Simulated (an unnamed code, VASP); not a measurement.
# ZrO2 in two plane-wave programs, part 2 of 2

Wanted: the spread between two codes on one cell, functional and k mesh. Of the first pair: The structure shown is the start of the unnamed-code relaxation below; VASP solves that cell, so the two are compared at the walk's first step.

VASP 6.6.1 and the unnamed code.

So far. Step 3 (VASP: single point, LDA, start cell, pair 1): The run ends at a pressure of 11.53 GPa, with forces up to 0.13 eV/Å.

## Step 6: VASP: single point, LDA, cell relaxed in part, pair 2

Level of this step: LDA; plane waves and PAW (O, Zr_sv) (VASP).

The same cell, functional (in two slightly different forms) and mesh now go to VASP, with its own data sets.

INCAR

```
SYSTEM = ZrO2
PREC = Accurate
ENCUT = 600
EDIFF = 1E-06
NELM = 120
ISMEAR = 0
SIGMA = 0.01
LREAL = .FALSE.
ALGO = Normal
GGA = CA
NBANDS = 30
LASPH = .TRUE.
LORBIT = 11
LWAVE = .FALSE.
LCHARG = .FALSE.
ISIF = 2
GGA_COMPAT = .FALSE.
EFERMI = MIDGAP
KPAR = 2
```

POSCAR

```
ZrO2
1.0
    3.5177901422      0.0000000000      0.0000000000
    0.0000000000      3.5177901422      0.0000000000
    0.0000000000      0.0000000000      5.0202346947
O Zr
4 2
Direct
    0.0000000000      0.5000000000      0.2165635694
    0.0000000000      0.5000000000      0.7165635694
    0.5000000000      0.0000000000      0.2834364306
    0.5000000000      0.0000000000      0.7834364306
    0.0000000000      0.0000000000      0.0000000000
    0.5000000000      0.5000000000      0.5000000000
```

KPOINTS

```
Automatic mesh
0
Gamma
8 8 6
0 0 0
```

The projector-augmented-wave data sets are O and Zr_sv (LDA family, release 64).

The run is started by

```sh
> mpirun -np 2 vasp_std
```

Numbers of over 12 decimals in the logs are rounded to 6 here.

The log of the run:

```text
[... set-up lines as in an earlier step ...]
 entering main loop
       N       E                     dE             d eps       ncg     rms          rms(c)
DAV:   1     0.483528084602E+03    0.48353E+03   -0.30367E+04  3600   0.185E+03
DAV:   2    -0.422968299407E+02   -0.52582E+03   -0.50687E+03  4606   0.469E+02
DAV:   3    -0.730807454226E+02   -0.30784E+02   -0.30623E+02  5288   0.110E+02
DAV:   4    -0.746103981458E+02   -0.15297E+01   -0.15281E+01  5292   0.196E+01
[...]
DAV:  12    -0.627448474127E+02    0.74370E-04   -0.31602E-04  4172   0.124E-01    0.171E-02
DAV:  13    -0.627448488739E+02   -0.14612E-05   -0.26851E-05  5084   0.342E-02    0.951E-03
DAV:  14    -0.627448488596E+02    0.14254E-07   -0.30317E-07  2574   0.405E-03
   1 F= -.62744849E+02 E0= -.62744849E+02  d E =0.000000E+00
```

Parts of OUTCAR (step 6):

```text
  Total        3.9270379      3.9270379      3.8730368      0.0000000      0.0000000      0.0000000
  in kB      101.2772251    101.2772251     99.8845535      0.0000000      0.0000000      0.0000000
  external PRESSURE =     100.8130012 kB  Pullay stress =       0.0000000 kB

 POSITION                                       TOTAL-FORCE (eV/Angst)
 -----------------------------------------------------------------------------------
      0.00000      1.75890      1.08720         0.000000      0.000000      0.032142
      0.00000      1.75890      3.59732         0.000000      0.000000      0.032142
      1.75890      0.00000      1.42292         0.000000      0.000000     -0.032142
      1.75890      0.00000      3.93303        -0.000000      0.000000     -0.032142
      0.00000      0.00000      0.00000         0.000000      0.000000      0.000000
      1.75890      1.75890      2.51012        -0.000000      0.000000      0.000000
 -----------------------------------------------------------------------------------
    total drift:                                0.000000      0.000000      0.000000

  FREE ENERGIE OF THE ION-ELECTRON SYSTEM (eV)
  ---------------------------------------------------
  free  energy   TOTEN  =       -62.7448488596 eV

  energy  without entropy=      -62.7448488596  energy(sigma->0) =      -62.74484886

[... 1 part as in an earlier step ...]

[... 2 further parts left out ...]
[key lines of the parts left out:]
E-fermi :   9.1311
```

The run ends at a pressure of 10.08 GPa, with forces up to 0.032 eV/Å.

## Step 7: Comparison

What differs besides the data sets and the points named for the pairs above, as far as they apply: the cutoff is 420 eV in the unnamed code and 600 eV in VASP; the unnamed code's pressure holds a Pulay correction, VASP's none. Total energies have different zeros and are not compared.

The two programs side by side:

```csv
quantity,unnamed code,VASP,difference
pressure (GPa),9.35,10.08,-0.73
gap on the k mesh (eV),3.931,3.909,+0.022
```

The largest component of a force difference here is 32 meV/Å. A gap on the mesh is an upper bound, since the band edges may lie between its points.

## Step 8: unnamed code: relaxation, LDA

The two programs are compared at the cell with which this relaxation starts, whose forces are those of its first step. The cell compared in this pair holds 64.07 Å³, against 62.12 Å³ for the pair before.

The structure compared here is the start of the unnamed-code relaxation; VASP solves that cell, so the two are compared at the walk's first step.

input.yaml

```yaml
crystal:
  lattice:
    - [3.5632377422, 0.0, 0.0]
    - [0.0, 3.5632377422, 0.0]
    - [0.0, 0.0, 5.0458953344]
  atoms:
    - { symbol: O, position: [0.0, 0.5, 0.2367105993] }
    - { symbol: O, position: [0.0, 0.5, 0.7367105993] }
    - { symbol: O, position: [0.5, 0.0, 0.2632894007] }
    - { symbol: O, position: [0.5, 0.0, 0.7632894007] }
    - { symbol: Zr, position: [0.0, 0.0, 0.0] }
    - { symbol: Zr, position: [0.5, 0.5, 0.5] }
kpoints:
  mp_grid: { grid: [8, 8, 6] }
hamiltonian:
  xc: lda
  pseudopotentials: { kind: paw, paw: { folder: soft_1 }, xc_functional: pbe }
scf:
  occupations: { method: fixed }
output:
  forces: true
  stress: true
  eigenvalues: true
relax:
  adjacent_minimum: "off"
  f_tol: 0.001
  max_steps: 60
  cell: { stress_tol: 0.01, fix: [volume] }
```

The run is started by

```sh
> dft run input.yaml --threads 8 --pin off --max-ram 16384MiB --backend cpu --events-out ev --progress --plain --runs-dir out
```

The log of the run:

```text
[...]
Crystal: 6 atoms, lattice volume = 64.066 Å³
Basis set: ecut = 420 eV, 1245 PW (Γ)
Bands: 30, of which v1, the nominal top of the filled ones, is band 24 counted from 1 (23 counted from 0)
Symmetry: 16 space group operations
[...]
k-points: 60 of 384
[...]
--- Relaxed structure (7 steps of the walk, 6 accepted, 2 SCFs on fresh bases) ---
[...]
cell:  # Å, volume = 64.0660 Å³
    - [3.547929, 0, 0]
    - [0, 3.547929, 0]
    - [0, 0, 5.089534]
  atoms:
    - { symbol: O, position: [0, 0.5, 0.208969] }
    - { symbol: O, position: [0, 0.5, 0.708969] }
    - { symbol: O, position: [0.5, 0, 0.291031] }
    - { symbol: O, position: [0.5, 0, 0.791031] }
    - { symbol: Zr, position: [0, 0, 0] }
    - { symbol: Zr, position: [0.5, 0.5, 0.5] }
[key lines of the parts left out:]
SCF converged after 5 iterations
Free energy (F): -10387.247167 eV
Fermi energy:    11.658727 eV
P = ⅓ Tr σ = 2.1119 GPa (21.119 kbar)
```

It took 8.6 s on 8 threads of Arm Neoverse V1, shared host; peak memory 0.47 GiB.

## Step 9: VASP: single point, LDA, start cell, pair 3

The same cell, functional (in two slightly different forms) and mesh now go to VASP, with its own data sets.

INCAR, as its differences from that of step 6:

```diff
@@ -2,3 +2,3 @@
 PREC = Accurate
-ENCUT = 600
+ENCUT = 520
 EDIFF = 1E-06
```

POSCAR

```
ZrO2
1.0
    3.5632380000      0.0000000000      0.0000000000
    0.0000000000      3.5632380000      0.0000000000
    0.0000000000      0.0000000000      5.0458950000
O Zr
4 2
Direct
    0.0000000000      0.5000000000      0.2367106331
    0.0000000000      0.5000000000      0.7367107322
    0.5000000000      0.0000000000      0.2632894660
    0.5000000000      0.0000000000      0.7632893669
    0.0000000000      0.0000000000      0.0000000000
    0.5000000000      0.5000000000      0.5000000991
```

KPOINTS is that of step 6.

The run is started by

```sh
> mpirun -np 2 vasp_std
```

The log of the run:

```text
[... set-up lines as in an earlier step ...]
 entering main loop
       N       E                     dE             d eps       ncg     rms          rms(c)
DAV:   1     0.433913215742E+03    0.43391E+03   -0.27850E+04  3600   0.165E+03
DAV:   2    -0.458229936927E+02   -0.47974E+03   -0.46131E+03  4720   0.438E+02
DAV:   3    -0.736137649674E+02   -0.27791E+02   -0.27657E+02  5280   0.101E+02
DAV:   4    -0.749627253098E+02   -0.13490E+01   -0.13476E+01  5274   0.179E+01
[...]
DAV:  12    -0.627508947765E+02    0.13682E-03   -0.61384E-04  4122   0.160E-01    0.153E-02
DAV:  13    -0.627508972908E+02   -0.25143E-05   -0.33418E-05  4938   0.388E-02    0.977E-03
DAV:  14    -0.627508973524E+02   -0.61603E-07   -0.64820E-07  2688   0.491E-03
   1 F= -.62750897E+02 E0= -.62750897E+02  d E =0.000000E+00
```

Hardware: 2 MPI ranks of Intel Xeon Platinum 8375C at 2.90GHz (Ice Lake), shared host.

OUTCAR, selected parts (step 9):

```text
  Total       -0.4647191     -0.4647191     -0.3893469      0.0000000      0.0000000      0.0000000
  in kB      -11.6217962    -11.6217962     -9.7368721      0.0000000      0.0000000      0.0000000
  external PRESSURE =     -10.9934882 kB  Pullay stress =       0.0000000 kB

 POSITION                                       TOTAL-FORCE (eV/Angst)
 -----------------------------------------------------------------------------------
      0.00000      1.78162      1.19442         0.000000      0.000000     -0.125023
      0.00000      1.78162      3.71737        -0.000000     -0.000000     -0.125023
      1.78162      0.00000      1.32853         0.000000     -0.000000      0.125023
      1.78162      0.00000      3.85148         0.000000     -0.000000      0.125023
      0.00000      0.00000      0.00000         0.000000     -0.000000      0.000000
      1.78162      1.78162      2.52295        -0.000000     -0.000000      0.000000
 -----------------------------------------------------------------------------------
    total drift:                                0.000000      0.000000     -0.001902

  FREE ENERGIE OF THE ION-ELECTRON SYSTEM (eV)
  ---------------------------------------------------
  free  energy   TOTEN  =       -62.7508973524 eV

  energy  without entropy=      -62.7508973524  energy(sigma->0) =      -62.75089735

[... 1 part as in an earlier step ...]

[... 2 further parts left out ...]
[key lines of the parts left out:]
E-fermi :   8.8861
```

The run ends at a pressure of -1.10 GPa, with forces up to 0.13 eV/Å.

## Step 10: Differences

Forces (eV/Å; atoms numbered as in POSCAR):

```csv
atom,"unnamed code x, y, z","VASP x, y, z"
O1,"0.000, 0.000, -0.136","0.000, 0.000, -0.125"
O2,"0.000, 0.000, -0.136","0.000, 0.000, -0.125"
O3,"0.000, 0.000, 0.136","0.000, 0.000, 0.125"
O4,"0.000, 0.000, 0.136","0.000, 0.000, 0.125"
Zr5,"0.000, 0.000, 0.000","0.000, 0.000, 0.000"
Zr6,"0.000, 0.000, 0.000","0.000, 0.000, 0.000"
```

The forces differ by 5.3 meV/Å r.m.s., which is 9.0 % of the r.m.s. force of 0.059 eV/Å (both taken over all components).

## Step 11: Results

| Item | Value |
| --- | --- |
| r.m.s. force difference (single point, LDA, start cell, pair 1) | 18 meV/Å |
| r.m.s. force difference (single point, LDA, cell relaxed in part, pair 2) | 15 meV/Å |
| difference in pressure (single point, LDA, cell relaxed in part, pair 2) | -0.73 GPa |
| r.m.s. force difference (single point, LDA, start cell, pair 3) | 5.3 meV/Å |

In words: The r.m.s. force difference is 18 meV/Å (single point, LDA, start cell, pair 1), beyond the 12 meV/Å picked in this series as the mark of a large difference. What causes the difference of the single point, LDA, start cell, pair 1 pair stays open here. What causes the difference of the single point, LDA, cell relaxed in part, pair 2 pair stays open here. 1 further pair of this series is not shown here. Such differences can come from data sets, numerical settings and the points named under the comparisons, not from the functional's error against experiment.

[Lines on the potential files, build, host, timing and source positions are cut from VASP's logs without a mark.]

[Logs are printed without paths, hosts, clocks, repeated set-up lines and the standing remarks that a program may print on its own settings, such as how far it seeks lower states.]

[Hosts, paths, dates, database ids (printed as entryN), source tags and the programs' standing remarks are cut or masked in the printed files.]

[VASP runs that did not converge can be left out without a line of their own.]
